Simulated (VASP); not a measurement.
# Gap, carriers and strain in CSO (Cm), part 10 of 11

Wanted: where the band edges of CSO lie, how heavy the carriers are and how strain moves the gap. The start is a computed cell from the Materials Project.

VASP 6.6.1, plane waves and PAW; the level of theory is named at each step.

So far. Step 20 (Bands of the strained cell): The path shows an indirect gap of 4.91 eV (valence top at M, conduction bottom between Γ and Y). The least direct gap is 4.98 eV. Step 22 (Bands of the strained cell): The run ends at a pressure of -0.08 GPa, with forces up to 0.0017 eV/Å.

## 24. Bands of the strained cell

Level of this step: PBEsol; plane waves and PAW (C, S, O) (VASP).

INCAR reads:

```
SYSTEM = CSO
PREC = Accurate
ENCUT = 520
EDIFF = 1E-06
NELM = 100
ISMEAR = 0
SIGMA = 0.02
LREAL = .FALSE.
ALGO = Normal
GGA = PS
NBANDS = 21
LORBIT = 11
LWAVE = .FALSE.
LCHARG = .FALSE.
KPAR = 4
ISIF = 2
```

POSCAR reads:

```
CSO
1.0
    2.6007160000     -3.6278610000      0.0000000000
    2.6007160000      3.6278610000      0.0000000000
   -0.9309900000      0.0000000000      4.1623311150
C S O
1 1 1
Direct
    0.5802889781      0.5802889781      0.2483680780
    0.3141340482      0.3141340482      0.9967285082
    0.7813879737      0.7813879737      0.4381824137
```

KPOINTS reads:

```
Automatic mesh
0
Gamma
8 8 8
0 0 0
```

KPOINTS_OPT reads:

```
Line mode
16
Line-mode
Reciprocal
  0.00000000   0.00000000   0.00000000 GAMMA
  0.37847676   0.37847676  -0.54599140 Y

  0.37847676   0.37847676  -0.54599140 Y
  0.43584673   0.43584673  -0.47703477 F

  0.43584673   0.43584673  -0.47703477 F
  0.32110680   0.32110680   0.38505196 H

  0.32110680   0.32110680   0.38505196 H
  0.00000000   0.00000000   0.50000000 Z

  0.00000000   0.00000000   0.50000000 Z
  0.50000000  -0.50000000   0.50000000 I

  0.50000000  -0.50000000   0.50000000 I
  0.56415327  -0.43584673   0.47703477 F1

  0.67889320  -0.32110680  -0.38505196 H1
  0.62152324  -0.37847676  -0.45400860 Y1

  0.62152324  -0.37847676  -0.45400860 Y1
  0.50000000  -0.50000000   0.00000000 X

  0.50000000  -0.50000000   0.00000000 X
  0.00000000   0.00000000   0.00000000 GAMMA

  0.00000000   0.00000000   0.00000000 GAMMA
  0.50000000   0.00000000  -0.50000000 N

  0.50000000   0.00000000   0.00000000 M
  0.00000000   0.00000000   0.00000000 GAMMA
```

Potentials, in the order of the species: C, S and O (PBE family, release 64).

Started as:

```console
$ mpirun -np 4 vasp_std
```

The log of the run:

```text
[... set-up lines as in an earlier step ...]
 entering main loop
       N       E                     dE             d eps       ncg     rms          rms(c)
DAV:   1     0.723706171538E+02    0.72371E+02   -0.66678E+03  6300   0.634E+02
DAV:   2    -0.161747808817E+02   -0.88545E+02   -0.83403E+02  8237   0.154E+02
DAV:   3    -0.217330377678E+02   -0.55583E+01   -0.55041E+01  7785   0.385E+01
DAV:   4    -0.217838290634E+02   -0.50791E-01   -0.50772E-01  7960   0.436E+00
[...]
DAV:  12    -0.205711380649E+02   -0.61959E-04   -0.34923E-05  7266   0.340E-02    0.118E-02
DAV:  13    -0.205711468918E+02   -0.88269E-05   -0.74095E-06  8000   0.142E-02    0.712E-03
DAV:  14    -0.205711474321E+02   -0.54030E-06   -0.33113E-07  6373   0.395E-03
   1 F= -.20571147E+02 E0= -.20571147E+02  d E =-.132740E-15
 Start KPOINTS_OPT (optional k-point list driver)
k-point batch [1-150\176]
       N       E                     dE             ncg
DAV:   1    -0.974332378503E+04   -0.75168E+05     6300
DAV:   2    -0.221929351448E+05   -0.12450E+05     8309
DAV:   3    -0.229902621542E+05   -0.79733E+03     7755
DAV:   4    -0.229974385991E+05   -0.71764E+01     7846
DAV:   5    -0.229975332603E+05   -0.94661E-01     7976
DAV:   6    -0.229975351168E+05   -0.18565E-02     8098
DAV:   7    -0.229975351608E+05   -0.44026E-04     7897
DAV:   8    -0.229975351617E+05   -0.96398E-06     5009
k-point batch [151-176\176]
       N       E                     dE             ncg
DAV:   1     0.536668964300E+05   -0.77689E+04     1092
DAV:   2     0.514232264364E+05   -0.22437E+04     1411
DAV:   3     0.512761527340E+05   -0.14707E+03     1350
DAV:   4     0.512747606332E+05   -0.13921E+01     1363
DAV:   5     0.512747422727E+05   -0.18360E-01     1373
DAV:   6     0.512747419214E+05   -0.35130E-03     1417
DAV:   7     0.512747419133E+05   -0.81208E-05     1372
DAV:   8     0.512747419131E+05   -0.17537E-06      900
```

Wall time 39 s (4 MPI ranks of Intel Xeon 6975P-C (Granite Rapids), shared host); peak memory 1.8 GiB.

From OUTCAR (step 24):

```text
  Total        0.0200205     -0.1109327     -0.0645441      0.0000000      0.0000000     -0.0251388
  in kB        0.4083907     -2.2628729     -1.3166094      0.0000000      0.0000000     -0.5127958
  external PRESSURE =      -1.0570305 kB  Pullay stress =       0.0000000 kB

 POSITION                                       TOTAL-FORCE (eV/Angst)
 -----------------------------------------------------------------------------------
      2.78711      0.00000      1.03379        -0.000147      0.000000      0.000589
      0.70600      0.00000      4.14871         0.000333      0.000000     -0.001190
      3.65639      0.00000      1.82386        -0.000186      0.000000      0.000601
 -----------------------------------------------------------------------------------
    total drift:                               -0.000467      0.000000     -0.000413

  FREE ENERGIE OF THE ION-ELECTRON SYSTEM (eV)
  ---------------------------------------------------
  free  energy   TOTEN  =       -20.5711474321 eV

  energy  without entropy=      -20.5711474321  energy(sigma->0) =      -20.57114743

[... 2 parts as in an earlier step ...]

[... 1 further part left out ...]
[key lines of the parts left out:]
E-fermi :  -2.7324
```

Electronic bands along the path, in eV, zero at the valence-band top; v1 is the highest filled band, c1 the lowest empty one:

| point | v4 | v3 | v2 | v1 | c1 | c2 | c3 | c4 |
| --- | --- | --- | --- | --- | --- | --- | --- | --- |
| Γ | -4.12 | -3.94 | -0.17 | -0.05 | 4.97 | 5.03 | 5.61 | 8.52 |
| 0.47 of the way | -4.23 | -4.02 | -0.16 | -0.10 | 5.03 | 5.16 | 6.97 | 8.40 |
| Y | -4.40 | -4.18 | -0.32 | -0.27 | 5.34 | 5.48 | 7.41 | 9.18 |
| 0.47 of the way | -4.40 | -4.28 | -0.38 | -0.35 | 5.46 | 5.61 | 7.59 | 9.17 |
| F | -4.41 | -4.35 | -0.42 | -0.42 | 5.58 | 5.72 | 7.77 | 9.17 |
| 0.47 of the way | -4.39 | -4.15 | -0.30 | -0.16 | 5.16 | 5.49 | 7.71 | 9.11 |
| H | -4.38 | -4.04 | -0.19 | -0.11 | 5.14 | 5.26 | 7.20 | 9.22 |
| 0.53 of the way | -4.26 | -4.22 | -0.20 | -0.05 | 5.15 | 5.43 | 7.69 | 8.55 |
| Z | -4.22 | -4.16 | -0.46 | 0.00 | 5.23 | 5.66 | 7.93 | 8.52 |
| 0.47 of the way | -4.28 | -4.27 | -0.46 | -0.20 | 5.41 | 5.74 | 8.11 | 8.62 |
| I | -4.42 | -4.34 | -0.49 | -0.44 | 5.63 | 5.78 | 7.84 | 9.13 |
| 0.47 of the way | -4.42 | -4.34 | -0.47 | -0.44 | 5.62 | 5.77 | 7.82 | 9.14 |
| F1 | -4.41 | -4.35 | -0.42 | -0.42 | 5.58 | 5.72 | 7.77 | 9.17 |
| jump to H1 | -4.38 | -4.04 | -0.19 | -0.11 | 5.14 | 5.26 | 7.20 | 9.22 |
| 0.47 of the way | -4.39 | -4.08 | -0.25 | -0.18 | 5.21 | 5.35 | 7.26 | 9.20 |
| Y1 | -4.40 | -4.18 | -0.32 | -0.27 | 5.34 | 5.48 | 7.41 | 9.18 |
| 0.47 of the way | -4.32 | -4.03 | -0.26 | -0.24 | 5.19 | 5.25 | 7.31 | 9.48 |
| X | -4.16 | -3.97 | -0.20 | -0.18 | 4.95 | 5.24 | 7.10 | 9.15 |
| 0.53 of the way | -4.13 | -3.94 | -0.18 | -0.14 | 4.98 | 5.03 | 6.58 | 8.44 |
| Γ | -4.12 | -3.94 | -0.17 | -0.05 | 4.97 | 5.03 | 5.61 | 8.52 |
| 0.47 of the way | -4.21 | -3.95 | -0.18 | -0.09 | 4.99 | 5.07 | 6.75 | 8.37 |
| N | -4.26 | -4.05 | -0.15 | -0.04 | 5.03 | 5.30 | 7.18 | 8.63 |
| jump to M | -4.27 | -4.15 | -0.38 | 0.00 | 5.14 | 5.49 | 7.96 | 8.63 |
| 0.53 of the way | -4.18 | -4.10 | -0.22 | -0.08 | 5.04 | 5.20 | 6.42 | 8.57 |
| Γ | -4.12 | -3.94 | -0.17 | -0.05 | 4.97 | 5.03 | 5.61 | 8.52 |

Of the projections kept (C, S, O), the largest for each band there; the rest of the weight can lie on other orbitals:

```
point      v4      v3      v2      v1      c1      c2      c3      c4
    Γ  O 0.64  S 0.47  S 0.72  S 0.70  C 0.42  C 0.46  S 0.66  C 0.47
    Y  O 0.61  S 0.49  S 0.66  S 0.64  C 0.51  C 0.54  S 0.48  S 0.40
    F  O 0.61  O 0.39  S 0.66  S 0.66  C 0.48  C 0.49  S 0.48  C 0.58
    H  O 0.61  S 0.47  S 0.66  S 0.63  C 0.55  C 0.58  S 0.49  S 0.54
    Z  O 0.45  O 0.63  S 0.67  S 0.70  C 0.47  C 0.47  S 0.62  C 0.46
    I  O 0.61  O 0.45  S 0.66  S 0.66  C 0.48  C 0.47  S 0.48  C 0.65
```

The path shows an indirect gap of 4.91 eV (valence top at Z, conduction bottom between Γ and Y). The least direct gap is 4.98 eV.

## 25. Deformation of the gap

This step: gap under strain, PBEsol; plane waves and PAW (VASP 6.6.1).

The slopes are differences of the gaps above.

No new run; the numbers come from the runs before.

Linear strain along the axis, or along all three, without spin-orbit coupling; gaps are the least on mesh and path; a direction without two finished runs is left out; the two slopes differ by curvature, or where strain splits an edge or moves it to another point. Gap under strain:

```
     strain  gap at -0.5 % (eV)  gap unstrained (eV)  gap at +0.5 % (eV)  slope under compression (eV per unit strain)  slope under tension (eV per unit strain)
hydrostatic               4.884                4.904               4.924                                          3.92                                      3.98
    along x               4.896                4.904               4.912                                          1.48                                       1.6
    along y               4.901                4.904               4.908                                           0.6                                      0.76
    along z               4.895                4.904               4.913                                          1.68                                      1.76
```

## 26. Orbitals for bands with HSE06

This step: PBE; plane waves and PAW (C, S, O) (VASP 6.6.1).

The hybrid starts from PBE orbitals, which saves many expensive cycles.

INCAR reads:

```
SYSTEM = CSO
PREC = Accurate
ENCUT = 520
EDIFF = 1E-05
NELM = 100
ISMEAR = 0
SIGMA = 0.02
LREAL = .FALSE.
ALGO = Normal
GGA = PE
NBANDS = 14
LORBIT = 11
LWAVE = .TRUE.
LCHARG = .FALSE.
KPAR = 4
```

POSCAR reads:

```
CSO
1.0
    2.6007160000     -3.6278610000      0.0000000000
    2.6007160000      3.6278610000      0.0000000000
   -0.9309900000      0.0000000000      4.1416230000
C S O
1 1 1
Direct
    0.5803402995      0.5803402995      0.2484106748
    0.3135718326      0.3135718326      0.9962053842
    0.7818988679      0.7818988679      0.4386629410
```

KPOINTS reads:

```
Automatic mesh
0
Gamma
4 4 4
0 0 0
```

Started as:

```console
$ mpirun -np 4 vasp_std
```

The log of the run:

```text
[banner, memory and clock lines left out]
running    4 mpi-ranks, on    1 nodes
 distrk:  each k-point on    1 cores,    4 groups
 distr:  one band on    1 cores,    1 groups

 POSCAR found type information on POSCAR C S O
 POSCAR found :  3 types and       3 ions
 LDA part: xc-table for (Slater+PW92), standard interpolation
 POSCAR, INCAR and KPOINTS ok, starting setup
 FFT: planning ... GRIDC
 FFT: planning ... GRID_SOFT
 FFT: planning ... GRID
 WAVECAR not read
 entering main loop
       N       E                     dE             d eps       ncg     rms          rms(c)
DAV:   1     0.889779465817E+02    0.88978E+02   -0.70502E+03   672   0.943E+02
DAV:   2    -0.135116046955E+02   -0.10249E+03   -0.96104E+02   972   0.209E+02
DAV:   3    -0.210834635509E+02   -0.75719E+01   -0.75321E+01   768   0.624E+01
DAV:   4    -0.211706181257E+02   -0.87155E-01   -0.87114E-01   858   0.800E+00
DAV:   5    -0.211722659634E+02   -0.16478E-02   -0.16478E-02   804   0.104E+00    0.166E+01
DAV:   6    -0.200639311054E+02    0.11083E+01   -0.27529E+00   714   0.176E+01    0.835E+00
DAV:   7    -0.199049196809E+02    0.15901E+00   -0.34309E-01   828   0.728E+00    0.551E+00
DAV:   8    -0.198850304933E+02    0.19889E-01   -0.23061E-01   774   0.305E+00    0.970E-01
DAV:   9    -0.198790576669E+02    0.59728E-02   -0.11779E-02   834   0.114E+00    0.465E-01
DAV:  10    -0.198787855431E+02    0.27212E-03   -0.61617E-03   792   0.507E-01    0.147E-01
DAV:  11    -0.198787501073E+02    0.35436E-04   -0.21390E-04   786   0.134E-01    0.391E-02
DAV:  12    -0.198787784754E+02   -0.28368E-04   -0.35362E-05   762   0.488E-02    0.138E-02
DAV:  13    -0.198787855390E+02   -0.70636E-05   -0.51383E-06   600   0.185E-02
   1 F= -.19878786E+02 E0= -.19878786E+02  d E =-.133556E-18
 writing wavefunctions
```

Run time: 4.2 s. Hardware: 4 MPI ranks; peak memory 0.78 GiB; 12 s of CPU time.

OUTCAR, selected parts (step 26):

```text
   k-points           NKPTS =     24   k-points in BZ     NKDIM =     24   number of bands    NBANDS=     14

   NELECT =      16.0000    total number of electrons

 E-fermi :  -2.6731

 k-point     1 :       0.0000    0.0000    0.0000
  band No.  band energies     occupation
    ...
      4      -6.9610      2.00000
      5      -6.8896      2.00000
      6      -6.7572      2.00000
      7      -2.9564      2.00000
      8      -2.8446      2.00000
      9       2.1797      0.00000
     10       2.2223      0.00000
     11       2.8517      0.00000
     12       5.7203      0.00000
     13       8.5244      0.00000
    ...

  Total        0.4280706     -0.0048668      0.3113791      0.0000000      0.0000000      0.1819807
  in kB        8.7757014     -0.0997731      6.3834571      0.0000000      0.0000000      3.7307125
  external PRESSURE =       5.0197952 kB  Pullay stress =       0.0000000 kB

 POSITION                                       TOTAL-FORCE (eV/Angst)
 -----------------------------------------------------------------------------------
      2.78733      0.00000      1.02882        -0.046572      0.000000     -0.045171
      0.70357      0.00000      4.12591        -0.083893      0.000000     -0.073856
      3.65860      0.00000      1.81678         0.130464      0.000000      0.119027
 -----------------------------------------------------------------------------------
    total drift:                                0.000173     -0.000000      0.000121

  FREE ENERGIE OF THE ION-ELECTRON SYSTEM (eV)
  ---------------------------------------------------
  free  energy   TOTEN  =       -19.8787855390 eV

  energy  without entropy=      -19.8787855390  energy(sigma->0) =      -19.87878554

[... 6 parts as in an earlier step ...]

[... 10 further parts left out ...]
```

A gap read on the k-mesh alone can miss the band edges.

Numbers from this step:

```yaml
scf_cycles: 13
bands: 14
irreducible_k_points: 24
free_energy_toten: -19.88 eV
fermi_energy: -2.673 eV
pressure: 0.5020 GPa
valence_top_at_k: 0.5, 0, 0
conduction_bottom_at_k: 0.5, 0.5, 0
least_direct_gap_at_k: 0, 0, 0
gap_on_the_k_mesh: 4.949 eV
least_direct_gap_on_the_k_mesh: 5.024 eV
```

Force by atom:

```csv
atom,x (eV/Å),y (eV/Å),z (eV/Å),size
C1,-0.047,0.000,-0.045,0.065
S2,-0.084,0.000,-0.074,0.112
O3,0.130,0.000,0.119,0.177
```

At this level the gap is 4.95 eV on the k-mesh of the self-consistent run, which can miss the band edges.

(Continued in part 11 of 11.)

[Lines on the potential files, build, host, timing and source positions are cut from VASP's logs without a mark.]

[Logs are printed without paths, hosts, clocks, repeated set-up lines and the standing remarks that a program may print on its own settings, such as how far it seeks lower states.]

[Hosts, paths, dates, database ids (printed as entryN), source tags and the programs' standing remarks are cut or masked in the printed files.]

[In band tables of VASP the shares of atoms and orbitals are scaled to a sum of 1 inside the atoms' spheres.]

[Gaps and slopes under strain along one axis are those of the sampled path and mesh points; where strain splits equal valleys, another of them can be the edge.]
